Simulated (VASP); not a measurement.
# YSb2 (C222) in VASP: single point with PBE

Aim: the single point of YSb2 with PBE.

All numbers are computed with VASP 6.6.1; they aren't measurements. Logs are shortened: lines on timing, memory, paths and dates and some standing lists are left out, and cuts for length are marked.

### Step 1. The structure

The structure is orthorhombic, space group C222 (No. 21). Conventional cell: a = 3.603 Å, b = 6.370 Å, c = 7.516 Å, α = 90.00°, β = 90.00°, γ = 90.00°. Sb (site symmetry 2) has 2 Y at 3.06 Å and 2 Sb at 3.17 Å as nearest neighbours. Y (site symmetry 222) is surrounded by 4 Sb at 3.06 Å.

The cell comes from a database or a generator and needn't be the stable form of this composition.

### Step 2. Single point, PBE

The input, INCAR:

```
PREC = Accurate
ENCUT = 450
EDIFF = 1E-6
ISMEAR = 0
SIGMA = 0.02
LREAL = F
LASPH = T
NELM = 60
ALGO = Normal
ISIF = 2
LWAVE = F
LCHARG = T
GGA = PE
LELF = T
LVHAR = T
NBANDS = 28
```

The input, KPOINTS:

```
Automatic mesh
0
Gamma
  5 5 2
```

The input, POSCAR:

```
YSb2
1.0
    1.8012540000     -3.1850150000      0.0000000000
    1.8012540000      3.1850150000      0.0000000000
    0.0000000000      0.0000000000      7.5164550000
Sb Y
2 1
Direct
    0.0000000000      0.5000000000      0.3262350000
    0.5000000000      0.0000000000      0.6737650000
    0.0000000000      0.0000000000      0.0000000000
```

Potentials or basis: VASP PAW PBE potentials, release 64 (Sb_d_GW, Y_sv_GW).

Launch:

```
> cat potpaw_PBE.64/Sb_d_GW/POTCAR potpaw_PBE.64/Y_sv_GW/POTCAR > POTCAR
> mpirun -np 1 vasp_std > vasp.out
```

OUTCAR:

```text
PREC = Accurate
   ENCUT = 450
   EDIFF = 1E-6
   ISMEAR = 0
   LREAL = F
   LASPH = T
   NELM = 60
   ISIF = 2
   GGA = PE

 ion  position               nearest neighbor table
   1  0.000  0.500  0.326-   2 3.17   2 3.17
   2  0.500  0.000  0.674-   1 3.17   1 3.17
   3  0.000  0.000  0.000-

  LATTYP: Found a base centered orthorhombic cell.
 ALAT       =     3.6025080000
 B/A-ratio  =     1.7682209172
 C/A-ratio  =     2.0864506061

  Lattice vectors:

 A1 = (   1.8012540000,  -3.1850150000,   0.0000000000)
 A2 = (   1.8012540000,   3.1850150000,   0.0000000000)
 A3 = (   0.0000000000,   0.0000000000,   7.5164550000)

Analysis of symmetry for initial positions (statically):
=====================================================================
 Subroutine PRICEL returns:
 Original cell was already a primitive cell.

 Routine SETGRP: Setting up the symmetry group for a
 base centered orthorhombic supercell.

 Subroutine GETGRP returns: Found  4 space group operations
 (whereof  4 operations were pure point group operations)
 out of a pool of  8 trial point group operations.

The static configuration has the point symmetry D_2 .

Analysis of symmetry for dynamics (positions and initial velocities):
=====================================================================
 Subroutine PRICEL returns:
 Original cell was already a primitive cell.

 Routine SETGRP: Setting up the symmetry group for a
 base centered orthorhombic supercell.

 Subroutine GETGRP returns: Found  4 space group operations
 (whereof  4 operations were pure point group operations)
 out of a pool of  8 trial point group operations.

The dynamic configuration has the point symmetry D_2 .

 Subroutine INISYM returns: Found  4 space group operations
 (whereof  4 operations are pure point group operations),
 and found     1 'primitive' translations

----------------------------------------------------------------------------------------

                                     Primitive cell

  volume of cell :      86.2441

  direct lattice vectors                    reciprocal lattice vectors
     1.801254000 -3.185015000  0.000000000     0.277584394 -0.156985132  0.000000000
     1.801254000  3.185015000  0.000000000     0.277584394  0.156985132  0.000000000
     0.000000000  0.000000000  7.516455000     0.000000000  0.000000000  0.133041440

  length of vectors
     3.659075911  3.659075911  7.516455000     0.318900341  0.318900341  0.133041440

  position of ions in fractional coordinates (direct lattice)
     0.000000000  0.500000000  0.326235000
     0.500000000  0.000000000  0.673765000
     0.000000000  0.000000000  0.000000000

  ion indices of the primitive-cell ions
   primitive index   ion index
                 1           1
                 2           2
                 3           3

----------------------------------------------------------------------------------------

 KPOINTS: Automatic mesh

Automatic generation of k-mesh.
 Grid dimensions read from file:
 generate k-points for:    5    5    2

 Generating k-lattice:

  Cartesian coordinates                     Fractional coordinates (reciprocal lattice)
     0.055516879 -0.031397026  0.000000000     0.200000000  0.000000000  0.000000000
     0.055516879  0.031397026  0.000000000     0.000000000  0.200000000  0.000000000
     0.000000000  0.000000000  0.066520720     0.000000000  0.000000000  0.500000000

  Length of vectors
     0.063780068  0.063780068  0.066520720

  Shift w.r.t. Gamma in fractional coordinates (k-lattice)
     0.000000000  0.000000000  0.000000000

 Subroutine IBZKPT returns following result:
 ===========================================

 Found     18 irreducible k-points:

 Following reciprocal coordinates:
            Coordinates               Weight
  0.000000  0.000000  0.000000      1.000000
  0.200000  0.000000  0.000000      4.000000
  0.400000  0.000000  0.000000      4.000000
  0.200000  0.200000  0.000000      2.000000
  0.400000  0.200000  0.000000      4.000000
 -0.400000  0.200000  0.000000      4.000000
[... 10 lines left out ...]
  0.400000  0.400000  0.500000      2.000000
 -0.400000  0.400000  0.500000      2.000000
   k-points           NKPTS =     18   k-points in BZ     NKDIM =     18   number of bands    NBANDS=     28
   number of dos      NEDOS =    301   number of ions     NIONS =      3
   total plane-waves  NPLWV =  42336
   dimension x,y,z NGX =    28 NGY =   28 NGZ =   54
   dimension x,y,z NGXF=    56 NGYF=   56 NGZF=  108
   ions per type =               2   1
   NGX,Y,Z   is equivalent  to a cutoff of  12.72, 12.72, 11.94 a.u.
   NGXF,Y,Z  is equivalent  to a cutoff of  25.44, 25.44, 23.89 a.u.
 SYSTEM =  unknown system
   PREC   = accura    normal or accurate (medium, high low for compatibility)
   ISTART =      0    job   : 0-new  1-cont  2-samecut
   ICHARG =      2    charge: 1-file 2-atom 10-const
   ISPIN  =      1    spin polarized calculation?
   LNONCOLLINEAR =      F non collinear calculations
   LSORBIT =      F    spin-orbit coupling
   LASPH  =      T    aspherical Exc in radial PAW
   ENCUT  =  450.0 eV  33.07 Ry    5.75 a.u.   6.33  6.33 13.00*2*pi/ulx,y,z
   NELM   =     60;   NELMIN=  2; NELMDL= -5     # of ELM steps
   EDIFF  = 0.1E-05   stopping-criterion for ELM
   LREAL  =      F    real-space projection
[... 7 lines left out ...]
   TEBEG  =    0.0;   TEEND  =   0.0 temperature during run
   PSTRESS=    0.0 pullay stress
   NELECT =      41.0000    total number of electrons
   NUPDOWN=      -1.0000    fix difference up-down
   EMIN   =  10.00;   EMAX   =-10.00  energy-range for DOS
   EFERMI =   0.00;   METHOD = LEGACY
   ISMEAR =     0;   SIGMA  =   0.02  broadening in eV -4-tet -1-fermi 0-gaus
   EFERMI_NEDOS =   21; number of points for ismear=-14 and -15
   IALGO  =     38    algorithm
   IMIX   =      4    mixing-type and parameters
     AMIX     =   0.40;   BMIX     =  1.00
     AMIX_MAG =   1.60;   BMIX_MAG =  1.00
  volume/ion in A,a.u.               =      28.75       194.00
  Fermi-wavevector in a.u.,A,eV,Ry     =   1.277692  2.414488 22.211479  1.632498
  Thomas-Fermi vector in A             =   2.410277
   LORBIT       =      0    0 simple, 1 ext, 2 COOP (PROOUT), +10 PAW based schemes
   GGA     = PE    functional components
   LHFCALC =     F    Hartree Fock is set to
   AEXX    =    0.0000 exact exchange contribution
   IVDW    =     0    specifies the selected vdW correction
   LEPSILON=     F    determine dielectric tensor
   LRPA    =     F    only Hartree local field effects (RPA)
 non-spin polarized calculation
 Gauss-broadening in eV      SIGMA  =   0.02
  energy-cutoff  :      450.00
  volume of cell :       86.24
 maximum number of plane-waves:      1882
 NGX is ok and might be reduce to    28
   NGX = 13   NGY = 13   NGZ = 27

 number of electron      41.0000012 magnetization

 Free energy of the ion-electron system (eV)
  ---------------------------------------------------
  ext. energy  EPLUGINS =         0.00000000
  ---------------------------------------------------
  free energy    TOTEN  =       -17.46586423 eV

  energy without entropy =      -17.46480847  energy(sigma->0) =      -17.46533635

 E-fermi :   6.0615     XC(G=0): -10.1498

 val. band max:        6.0145412608   @ k =   0.4000   0.0000   0.0000
 cond. band min:       6.0780568860   @ k =   0.2000   0.0000   0.0000
 fundamental gap:      0.0635156252
 Fermi energy:         6.0614726705

 k-point     1 :       0.0000    0.0000    0.0000
  band No.  band energies     occupation
      1     -36.4836      2.00000
      2     -22.9258      2.00000
      3     -22.9126      2.00000
      4     -22.9075      2.00000
      5     -22.8918      2.00000
      6     -22.8808      2.00000
[... 20 lines left out ...]
     27      11.8227      0.00000
     28      12.0699      0.00000

 k-point     2 :       0.2000    0.0000    0.0000
  band No.  band energies     occupation
      1     -36.4705      2.00000
      2     -22.9209      2.00000
      3     -22.9072      2.00000
      4     -22.9045      2.00000
      5     -22.8866      2.00000
      6     -22.8768      2.00000
[... 20 lines left out ...]
     27      10.8154      0.00000
     28      12.4079      0.00000

 k-point     3 :       0.4000    0.0000    0.0000
  band No.  band energies     occupation
      1     -36.4491      2.00000
      2     -22.9154      2.00000
      3     -22.9057      2.00000
      4     -22.8951      2.00000
      5     -22.8826      2.00000
      6     -22.8778      2.00000
[... 20 lines left out ...]
     27      10.8481      0.00000
     28      11.3699      0.00000

 k-point     4 :       0.2000    0.2000    0.0000
  band No.  band energies     occupation
      1     -36.4529      2.00000
      2     -22.9150      2.00000
      3     -22.9054      2.00000
      4     -22.8930      2.00000
      5     -22.8830      2.00000
      6     -22.8726      2.00000
[... 20 lines left out ...]
     27      10.3462      0.00000
     28      12.7273      0.00000

 k-point     5 :       0.4000    0.2000    0.0000
  band No.  band energies     occupation
      1     -36.4430      2.00000
      2     -22.9135      2.00000
      3     -22.9032      2.00000
      4     -22.8928      2.00000
      5     -22.8805      2.00000
      6     -22.8765      2.00000
[... 20 lines left out ...]
     27      11.1725      0.00000
     28      11.5570      0.00000

 k-point     6 :      -0.4000    0.2000    0.0000
  band No.  band energies     occupation
      1     -36.4546      2.00000
      2     -22.9213      2.00000
      3     -22.9092      2.00000
      4     -22.8993      2.00000
      5     -22.8850      2.00000
      6     -22.8673      2.00000
[... 277 lines left out ...]
      5     -22.8851      2.00000
      6     -22.8672      2.00000
[... 20 lines left out ...]
     27      10.7093      0.00000
     28      12.4292      0.00000

 k-point    16 :      -0.2000    0.2000    0.5000
  band No.  band energies     occupation
      1     -36.4716      2.00000
      2     -22.9263      2.00000
      3     -22.9137      2.00000
      4     -22.9058      2.00000
      5     -22.8874      2.00000
      6     -22.8729      2.00000
[... 20 lines left out ...]
     27      10.0026      0.00000
     28      11.9785      0.00000

 k-point    17 :       0.4000    0.4000    0.5000
  band No.  band energies     occupation
      1     -36.4449      2.00000
      2     -22.9223      2.00000
      3     -22.9106      2.00000
      4     -22.8976      2.00000
      5     -22.8766      2.00000
      6     -22.8671      2.00000
[... 20 lines left out ...]
     27      11.4014      0.00000
     28      11.4436      0.00000

 k-point    18 :      -0.4000    0.4000    0.5000
  band No.  band energies     occupation
      1     -36.4520      2.00000
      2     -22.9303      2.00000
      3     -22.9159      2.00000
      4     -22.9051      2.00000
      5     -22.8754      2.00000
      6     -22.8624      2.00000
[... 20 lines left out ...]
     27      10.5434      0.00000
     28      11.3259      0.00000

------------------------ aborting loop because EDIFF is reached ----------------------------------------

  FORCE on cell =-STRESS in cart. coord.  units (eV):
  Direction    XX          YY          ZZ          XY          YZ          ZX
  --------------------------------------------------------------------------------------
  -------------------------------------------------------------------------------------
  Total       -0.0335962      0.0200850     -0.8241908      0.0000000      0.0000000      0.0000000
  in kB       -0.6241253      0.3731233    -15.3111864      0.0000000      0.0000000      0.0000000
  external PRESSURE =      -5.1873961 kB  Pullay stress =       0.0000000 kB

 VOLUME and BASIS-vectors are now :
 -----------------------------------------------------------------------------
  energy-cutoff  :      450.00
  volume of cell :       86.24
      direct lattice vectors                 reciprocal lattice vectors
     1.801254000 -3.185015000  0.000000000     0.277584394 -0.156985132  0.000000000
     1.801254000  3.185015000  0.000000000     0.277584394  0.156985132  0.000000000
     0.000000000  0.000000000  7.516455000     0.000000000  0.000000000  0.133041440

 POSITION                                       TOTAL-FORCE (eV/Angst)
 -----------------------------------------------------------------------------------
      0.90063      1.59251      2.45213        -0.000000      0.000000     -0.183318
      0.90063     -1.59251      5.06432         0.000000      0.000000      0.183318
      0.00000      0.00000      0.00000        -0.000000      0.000000      0.000000
 -----------------------------------------------------------------------------------
    total drift:                                0.000000     -0.000000      0.000000

  FREE ENERGIE OF THE ION-ELECTRON SYSTEM (eV)
  ---------------------------------------------------
  free  energy   TOTEN  =       -17.4658642287 eV

  energy  without entropy=      -17.4648084715  energy(sigma->0) =      -17.46533635
```

Wall time 36 s (1 thread of AMD EPYC 9R45 (Zen 5), shared host); peak memory 0.19 GiB.

Results:

```
Free energy            : -17.4659 eV
Pressure               : -0.5 GPa
Largest force          : 0.183 eV/Å
Band gap on the k mesh : none (metal or under the smearing width)
```

Forces in eV/Å, atoms in the order of the input:
```
Sb   0.000  0.000 -0.183
Sb   0.000  0.000  0.183
Y    0.000  0.000  0.000
```

Caveat: the k mesh is coarse (spacing up to 0.42 Å⁻¹), so the values aren't converged. The run has no spin-orbit coupling, so splittings on Sb are missing.
